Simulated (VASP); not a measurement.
# The (1 0 0) face of GaNi: what the settings do to the work function, part 2 of 6

Aim: find which settings matter for a slab model of the (1 0 0) face of GaNi, and what they cost. The start is a cell from a database of measured crystal structures.

VASP 6.6.1, plane waves and PAW; the level of theory is named at each step.

So far, highest filled level below the vacuum (eV): step 2 (the base run) 4.45.

The database entry behind the starting cell differs from later determinations by our own check (about 0.2 % long), so it need not match the best structure at ambient conditions.

## 3. Another mesh, mesh points along a 3, k-mesh 3×3×1

Level of this step: PBEsol, spin-polarised from a ferromagnetic start; plane waves and PAW (Ga_d, Ni_pv) (VASP).

The mesh decides how well the Fermi level or the band edge is found.

Input file INCAR:

```
SYSTEM = Ga4Ni3
PREC = Normal
ENCUT = 450
EDIFF = 1E-06
NELM = 120
ISMEAR = 0
SIGMA = 0.05
LREAL = .FALSE.
ALGO = Normal
GGA = PS
NBANDS = 65
ISPIN = 2
MAGMOM = 0 0 0 0 1 1 1
LMAXMIX = 4
LORBIT = 11
LWAVE = .FALSE.
LCHARG = .FALSE.
NCORE = 4
IDIPOL = 3
LDIPOL = .TRUE.
DIPOL = 0.5 0.5 0.5
LVHAR = .TRUE.
LVACPOTAV = .TRUE.
```

Input file POSCAR:

```
Ga4Ni3
1.0
    2.8860000000      0.0000000000      0.0000000000
    0.0000000000      2.8860000000      0.0000000000
    0.0000000000      0.0000000000     23.6580000000
Ga Ni
4 3
Direct
    0.0000000000      0.0000000000      0.3170175000
    0.0000000000      0.0000000000      0.4390058300
    0.0000000000      0.0000000000      0.5609941700
    0.0000000000      0.0000000000      0.6829825000
    0.5000000000      0.5000000000      0.3780116700
    0.5000000000      0.5000000000      0.5000000000
    0.5000000000      0.5000000000      0.6219883300
```

Input file KPOINTS:

```
Automatic mesh
0
Gamma
3 3 1
0 0 0
```

The projector-augmented-wave data sets are Ga_d and Ni_pv (PBE family, release 64).

On the command line:

```console
> mpirun -np 4 vasp_std
```

The program printed:

```text
[banner, memory and clock lines left out]
running    4 mpi-ranks, on    1 nodes
 distrk:  each k-point on    4 cores,    1 groups
 distr:  one band on    4 cores,    1 groups

 POSCAR found type information on POSCAR GaNi
 POSCAR found :  2 types and       7 ions
 [... a notice as in an earlier step ...]

 LDA part: xc-table for (Slater+PW92), standard interpolation
 POSCAR, INCAR and KPOINTS ok, starting setup
 FFT: planning ... GRIDC
 FFT: planning ... GRID_SOFT
 FFT: planning ... GRID
 WAVECAR not read
 entering main loop
       N       E                     dE             d eps       ncg     rms          rms(c)
DAV:   1     0.116745955772E+04    0.11675E+04   -0.51767E+04   988   0.223E+03
DAV:   2     0.127377571008E+03   -0.10401E+04   -0.99271E+03   788   0.741E+02
DAV:   3    -0.270850895846E+02   -0.15446E+03   -0.14982E+03   885   0.231E+02
DAV:   4    -0.356584475503E+02   -0.85734E+01   -0.84992E+01   942   0.560E+01
DAV:   5    -0.359239105569E+02   -0.26546E+00   -0.26531E+00   976   0.103E+01    0.206E+01
DAV:   6    -0.419505968211E+02   -0.60267E+01   -0.63216E+01   858   0.684E+01    0.362E+01
DAV:   7    -0.328804032573E+02    0.90702E+01   -0.15567E+01   954   0.466E+01    0.118E+01
DAV:   8    -0.321747268008E+02    0.70568E+00   -0.66501E+00   924   0.247E+01    0.844E+00
DAV:   9    -0.322396372668E+02   -0.64910E-01   -0.39835E+00   902   0.171E+01    0.778E+00
DAV:  10    -0.320261109265E+02    0.21353E+00   -0.36527E+00   951   0.136E+01    0.323E+00
DAV:  11    -0.319542330290E+02    0.71878E-01   -0.42325E-01   967   0.538E+00    0.178E+00
DAV:  12    -0.321091106498E+02   -0.15488E+00   -0.79761E-02   856   0.204E+00    0.149E+00
DAV:  13    -0.320831846428E+02    0.25926E-01   -0.83997E-02   860   0.217E+00    0.114E+00
DAV:  14    -0.320851344564E+02   -0.19498E-02   -0.20712E-02   869   0.862E-01    0.836E-01
DAV:  15    -0.321612749350E+02   -0.76140E-01   -0.16820E-02   890   0.855E-01    0.400E-01
DAV:  16    -0.322073213009E+02   -0.46046E-01   -0.83298E-03   849   0.462E-01    0.194E-01
DAV:  17    -0.322520124104E+02   -0.44691E-01   -0.45071E-03   909   0.291E-01    0.181E-01
DAV:  18    -0.322809976494E+02   -0.28985E-01   -0.22043E-03   862   0.286E-01    0.978E-02
DAV:  19    -0.323040457274E+02   -0.23048E-01   -0.24775E-03   858   0.198E-01    0.755E-02
DAV:  20    -0.323014565790E+02    0.25891E-02   -0.29391E-04   967   0.787E-02    0.655E-02
DAV:  21    -0.322982324273E+02    0.32242E-02   -0.12384E-04   902   0.540E-02    0.434E-02
DAV:  22    -0.322990062758E+02   -0.77385E-03   -0.10416E-04   853   0.443E-02    0.232E-02
DAV:  23    -0.323044521500E+02   -0.54459E-02   -0.21440E-04   804   0.381E-02    0.205E-02
DAV:  24    -0.323073284616E+02   -0.28763E-02   -0.84930E-05   766   0.275E-02    0.140E-02
DAV:  25    -0.323097066310E+02   -0.23782E-02   -0.16806E-04   656   0.232E-02    0.163E-02
DAV:  26    -0.323105515124E+02   -0.84488E-03   -0.47381E-05   722   0.180E-02    0.738E-03
DAV:  27    -0.323109868396E+02   -0.43533E-03   -0.11018E-05   678   0.101E-02    0.467E-03
DAV:  28    -0.323111131473E+02   -0.12631E-03   -0.35190E-06   576   0.116E-02    0.379E-03
DAV:  29    -0.323111357191E+02   -0.22572E-04   -0.11150E-06   547   0.470E-03    0.421E-03
DAV:  30    -0.323111438025E+02   -0.80834E-05   -0.10515E-06   522   0.497E-03    0.216E-03
DAV:  31    -0.323111464658E+02   -0.26633E-05   -0.35831E-07   503   0.413E-03    0.122E-03
DAV:  32    -0.323111478085E+02   -0.13427E-05   -0.17143E-07   512   0.266E-03    0.633E-04
DAV:  33    -0.323111484932E+02   -0.68470E-06   -0.93908E-08   478   0.213E-03
 [... a notice as in an earlier step ...]

   1 F= -.32311148E+02 E0= -.32303554E+02  d E =-.151895E-01  mag=     0.8004
```

Wall time 12 s (4 MPI ranks of Intel Xeon 6975P-C (Granite Rapids), shared host); peak memory 0.5 GiB; 47 s of CPU time.

From OUTCAR (step 3):

```text
The static configuration has the point symmetry D_4h.

 Found      3 irreducible k-points:

   k-points           NKPTS =      3   k-points in BZ     NKDIM =      3   number of bands    NBANDS=     65

   NELECT =     100.0000    total number of electrons

 E-fermi :   1.4443

 spin component 1
 k-point     1 :       0.0000    0.0000    0.0000
  band No.  band energies     occupation
    ...
     46      -0.1613      1.00000
     47      -0.1328      1.00000
     48      -0.1327      1.00000
     49       0.5138      1.00000
     50       0.6441      1.00000
     51       1.9554      0.00000
     52       4.0524      0.00000
     53       5.3281      0.00000
     54       5.9011      0.00000
     55       6.7191      0.00000
    ...

 k-point     2 :       0.3333    0.0000    0.0000
  band No.  band energies     occupation
    ...
     48      -0.1742      1.00000
     49       0.6322      1.00000
     50       1.0358      1.00000
     51       1.2649      1.00000
     52       1.3989      0.90041
     53       1.7228      0.00000
     54       3.9349      0.00000
     55       4.5082      0.00000
     56       6.3734      0.00000
     57       6.4392      0.00000
    ...

 k-point     3 :       0.3333    0.3333    0.0000
  band No.  band energies     occupation
    ...
     46      -0.2293      1.00000
     47      -0.0776      1.00000
     48       0.5972      1.00000
     49       1.3036      0.99997
     50       1.7136      0.00000
     51       2.0553      0.00000
     52       3.1909      0.00000
     53       3.3459      0.00000
     54       3.4772      0.00000
     55       3.7215      0.00000
    ...

 spin component 2
 k-point     1 :       0.0000    0.0000    0.0000
  band No.  band energies     occupation
    ...
     46      -0.1540      1.00000
     47      -0.0209      1.00000
     48      -0.0209      1.00000
     49       0.6761      1.00000
     50       0.8808      1.00000
     51       2.1080      0.00000
     52       4.1794      0.00000
     53       5.4208      0.00000
     54       6.0057      0.00000
     55       6.8083      0.00000
    ...

  Total       -0.9835449     -0.9835449     -3.3251936      0.0000000     -0.0000000      0.0000000
  in kB       -7.9971290     -7.9971290    -27.0368967      0.0000000     -0.0000000      0.0000000
  external PRESSURE =     -14.3437182 kB  Pullay stress =       0.0000000 kB

 POSITION                                       TOTAL-FORCE (eV/Angst)
 -----------------------------------------------------------------------------------
      0.00000      0.00000      7.50000        -0.000000     -0.000000      0.371089
      0.00000      0.00000     10.38600        -0.000000     -0.000000     -0.177704
      0.00000      0.00000     13.27200         0.000000      0.000000      0.177704
      0.00000      0.00000     16.15800        -0.000000     -0.000000     -0.371089
      1.44300      1.44300      8.94300        -0.000000      0.000000      0.011911
      1.44300      1.44300     11.82900        -0.000000     -0.000000     -0.000000
      1.44300      1.44300     14.71500         0.000000     -0.000000     -0.011911
 -----------------------------------------------------------------------------------
    total drift:                                0.000000      0.000000      0.000000

  FREE ENERGIE OF THE ION-ELECTRON SYSTEM (eV)
  ---------------------------------------------------
  free  energy   TOTEN  =       -32.3111484932 eV

  energy  without entropy=      -32.2959589715  energy(sigma->0) =      -32.30355373

 vacuum level on the upper side and lower side of the slab         5.684         5.684

 total charge
# of ion       s       p       d       tot
------------------------------------------
    1        0.920   0.684   9.983  11.587
    2        0.845   0.887  10.038  11.770
    3        0.845   0.887  10.038  11.770
    4        0.920   0.684   9.983  11.587
    5        0.287   6.219   8.090  14.596
    6        0.277   6.229   8.082  14.588
    7        0.287   6.219   8.090  14.596
--------------------------------------------------
tot          4.381  21.807  64.304  90.492

 magnetization (x)
# of ion       s       p       d       tot
------------------------------------------
    1        0.020   0.063   0.002   0.085
    2        0.000   0.022   0.001   0.023
    3        0.000   0.022   0.001   0.023
    4        0.020   0.063   0.002   0.085
    5        0.009   0.009   0.141   0.160
    6       -0.002   0.008   0.013   0.019
    7        0.009   0.009   0.141   0.160
--------------------------------------------------
tot          0.057   0.195   0.301   0.553

[... 7 parts as in an earlier step ...]

[... 4 further parts left out ...]
```

The magnetic state follows from one typed start and may not be the lowest.

This step gave:

```yaml
free_energy_toten: -32.31 eV
energy_at_zero_smearing: -32.30 eV
fermi_energy: 1.444 eV
moment_of_the_cell_from_the_last_line_of_the_log: 0.8004 μB
vacuum_levels: 5.684, 5.684 eV
work_functions_of_the_upper_and_lower_face: 4.240, 4.240 eV
highest_filled_level_below_the_vacuum: 4.240 eV
```

Spin moment in the PAW sphere by atom:

| atom | spin moment in the PAW sphere (μB) |
| --- | --- |
| Ga1 | 0.085 |
| Ga2 | 0.023 |
| Ga3 | 0.023 |
| Ga4 | 0.085 |
| Ni5 | 0.160 |
| Ni6 | 0.019 |
| Ni7 | 0.160 |

Force by atom:

| atom | x (eV/Å) | y (eV/Å) | z (eV/Å) | size |
| --- | --- | --- | --- | --- |
| Ga1 | 0.000 | 0.000 | 0.371 | 0.371 |
| Ga2 | 0.000 | 0.000 | -0.178 | 0.178 |
| Ga3 | 0.000 | 0.000 | 0.178 | 0.178 |
| Ga4 | 0.000 | 0.000 | -0.371 | 0.371 |
| Ni5 | 0.000 | 0.000 | 0.012 | 0.012 |
| Ni6 | 0.000 | 0.000 | 0.000 | 0.000 |
| Ni7 | 0.000 | 0.000 | -0.012 | 0.012 |

Against the base run its depth below the vacuum changes by -0.21 eV and the energy by +105.9 meV an atom.

## 4. Another mesh, mesh points along a 6, k-mesh 6×6×1

Edit INCAR of step 3 so:

```diff
@@ -17,3 +17,3 @@
 LCHARG = .FALSE.
-NCORE = 4
+KPAR = 4
 IDIPOL = 3
```

POSCAR is that of step 3.

Input file KPOINTS:

```
Automatic mesh
0
Gamma
6 6 1
0 0 0
```

On the command line:

```console
> mpirun -np 4 vasp_std
```

The program printed:

```text
[banner, memory and clock lines left out]
running    4 mpi-ranks, on    1 nodes
[...]
[... a notice as in an earlier step ...]

 LDA part: xc-table for (Slater+PW92), standard interpolation
 POSCAR, INCAR and KPOINTS ok, starting setup
[...]
entering main loop
       N       E                     dE             d eps       ncg     rms          rms(c)
DAV:   1     0.117586865378E+04    0.11759E+04   -0.52055E+04  3340   0.221E+03
DAV:   2     0.132669172142E+03   -0.10432E+04   -0.99961E+03  2624   0.745E+02
DAV:   3    -0.266952441351E+02   -0.15936E+03   -0.15462E+03  2965   0.235E+02
DAV:   4    -0.359581673518E+02   -0.92629E+01   -0.91783E+01  3110   0.581E+01
[...]
DAV:  30    -0.329989608419E+02   -0.29440E-05   -0.29002E-07  1665   0.408E-03    0.707E-04
DAV:  31    -0.329989621057E+02   -0.12638E-05   -0.18721E-07  1682   0.325E-03    0.287E-04
DAV:  32    -0.329989624204E+02   -0.31466E-06   -0.82719E-08  1715   0.210E-03
 [... a notice as in an earlier step ...]

   1 F= -.32998962E+02 E0= -.32995846E+02  d E =-.623233E-02  mag=     0.5229
```

Run time: 37 s. Hardware: 4 MPI ranks; peak memory 1.2 GiB; 2.4 min of CPU time.

Parts of OUTCAR (step 4):

```text
  Total       -2.5334681     -2.5334681     -0.6197127      0.0000000      0.0000000      0.0000000
  in kB      -20.5994370    -20.5994370     -5.0388369      0.0000000      0.0000000      0.0000000
  external PRESSURE =     -15.4125703 kB  Pullay stress =       0.0000000 kB

 POSITION                                       TOTAL-FORCE (eV/Angst)
 -----------------------------------------------------------------------------------
      0.00000      0.00000      7.50000        -0.000000      0.000000      0.003458
      0.00000      0.00000     10.38600         0.000000      0.000000     -0.027662
      0.00000      0.00000     13.27200         0.000000      0.000000      0.027662
      0.00000      0.00000     16.15800         0.000000      0.000000     -0.003458
      1.44300      1.44300      8.94300        -0.000000     -0.000000      0.018259
      1.44300      1.44300     11.82900         0.000000      0.000000      0.000000
      1.44300      1.44300     14.71500         0.000000     -0.000000     -0.018259
 -----------------------------------------------------------------------------------
    total drift:                                0.000000      0.000000      0.000000

  FREE ENERGIE OF THE ION-ELECTRON SYSTEM (eV)
  ---------------------------------------------------
  free  energy   TOTEN  =       -32.9989624204 eV

  energy  without entropy=      -32.9927300877  energy(sigma->0) =      -32.99584625

 magnetization (x)
# of ion       s       p       d       tot
------------------------------------------
    1        0.001   0.016   0.001   0.018
    2        0.004   0.014   0.001   0.018
    3        0.004   0.014   0.001   0.018
    4        0.001   0.016   0.001   0.018
    5        0.004   0.005   0.128   0.137
    6        0.007   0.005   0.089   0.101
    7        0.004   0.005   0.128   0.137
--------------------------------------------------
tot          0.023   0.075   0.349   0.447

[... 1 part as in an earlier step ...]

[... 2 further parts left out ...]
[key lines of the parts left out:]
E-fermi :   1.3786
```

Spin moment in the PAW sphere by atom:

| atom | spin moment in the PAW sphere (μB) |
| --- | --- |
| Ga1 | 0.018 |
| Ga2 | 0.018 |
| Ga3 | 0.018 |
| Ga4 | 0.018 |
| Ni5 | 0.137 |
| Ni6 | 0.101 |
| Ni7 | 0.137 |

Against the base run its depth below the vacuum changes by -0.12 eV and the energy by +7.0 meV an atom.

## 5. Another mesh, mesh points along a 12, k-mesh 12×12×1

INCAR is that of step 4.

POSCAR is that of step 4.

Input file KPOINTS:

```
Automatic mesh
0
Gamma
12 12 1
0 0 0
```

On the command line:

```console
> mpirun -np 4 vasp_std
```

The program printed:

```text
[... set-up lines as in an earlier step ...]
 entering main loop
       N       E                     dE             d eps       ncg     rms          rms(c)
DAV:   1     0.116916970956E+04    0.11692E+04   -0.52173E+04  9353   0.222E+03
DAV:   2     0.131262823964E+03   -0.10379E+04   -0.99630E+03  7288   0.742E+02
DAV:   3    -0.269646647827E+02   -0.15823E+03   -0.15343E+03  8251   0.234E+02
DAV:   4    -0.359800219727E+02   -0.90154E+01   -0.89325E+01  8808   0.573E+01
[...]
DAV:  29    -0.330462223048E+02   -0.51690E-05   -0.72082E-07  4833   0.498E-03    0.159E-03
DAV:  30    -0.330462243816E+02   -0.20768E-05   -0.33878E-07  4714   0.389E-03    0.631E-04
DAV:  31    -0.330462251624E+02   -0.78080E-06   -0.25994E-07  4837   0.323E-03
 [... a notice as in an earlier step ...]

   1 F= -.33046225E+02 E0= -.33041676E+02  d E =-.909830E-02  mag=    -0.0002
```

Wall time 76 s (4 MPI ranks); peak memory 1.9 GiB; 5 min of CPU time.

Parts of OUTCAR (step 5):

```text
  Total       -2.7470265     -2.7470265     -0.3601894      0.0000000     -0.0000000      0.0000000
  in kB      -22.3358638    -22.3358638     -2.9286725      0.0000000     -0.0000000      0.0000000
  external PRESSURE =     -15.8668000 kB  Pullay stress =       0.0000000 kB

 POSITION                                       TOTAL-FORCE (eV/Angst)
 -----------------------------------------------------------------------------------
      0.00000      0.00000      7.50000         0.000000      0.000000     -0.037778
      0.00000      0.00000     10.38600         0.000000     -0.000000     -0.085428
      0.00000      0.00000     13.27200         0.000000      0.000000      0.085428
      0.00000      0.00000     16.15800         0.000000     -0.000000      0.037778
      1.44300      1.44300      8.94300        -0.000000      0.000000      0.065137
      1.44300      1.44300     11.82900         0.000000      0.000000      0.000000
      1.44300      1.44300     14.71500        -0.000000      0.000000     -0.065137
 -----------------------------------------------------------------------------------
    total drift:                                0.000000      0.000000      0.000000

  FREE ENERGIE OF THE ION-ELECTRON SYSTEM (eV)
  ---------------------------------------------------
  free  energy   TOTEN  =       -33.0462251624 eV

  energy  without entropy=      -33.0371268606  energy(sigma->0) =      -33.04167601

 magnetization (x)
# of ion       s       p       d       tot
------------------------------------------
    1       -0.000  -0.000  -0.000  -0.000
    2       -0.000  -0.000  -0.000  -0.000
    3       -0.000  -0.000  -0.000  -0.000
    4       -0.000  -0.000  -0.000  -0.000
    5       -0.000  -0.000  -0.000  -0.000
    6       -0.000  -0.000  -0.000  -0.000
    7       -0.000  -0.000  -0.000  -0.000
--------------------------------------------------
tot         -0.000  -0.000  -0.000  -0.000

[... 1 part as in an earlier step ...]

[... 2 further parts left out ...]
[key lines of the parts left out:]
E-fermi :   1.3382
```

Against the base run its depth below the vacuum changes by -0.07 eV and the energy by +0.5 meV an atom.

## 6. Side by side

Times are for 4 MPI ranks of Intel Xeon 6975P-C (Granite Rapids), shared host. Results by setting:

| no. | mesh points along a | highest filled level below the vacuum (eV) | energy at zero smearing (eV) | time | memory (GiB) |
| --- | --- | --- | --- | --- | --- |
| 1 | 3 | 4.240 | -32.30 | 12 s | 0.5 |
| 2 | 6 | 4.335 | -33.00 | 37 s | 1.2 |
| 3 | 12 | 4.380 | -33.04 | 76 s | 1.9 |

[end of part 2 of 6]

[Lines on the potential files, build, host, timing and source positions are cut from VASP's logs without a mark.]

[Logs are printed without paths, hosts, clocks, repeated set-up lines and the standing remarks that a program may print on its own settings, such as how far it seeks lower states.]

[Hosts, paths, dates, database ids (printed as entryN), source tags and the programs' standing remarks are cut or masked in the printed files.]

[Runs that stopped without an error message from VASP are left out.]

[In band tables of VASP the shares of atoms and orbitals are scaled to a sum of 1 inside the atoms' spheres.]
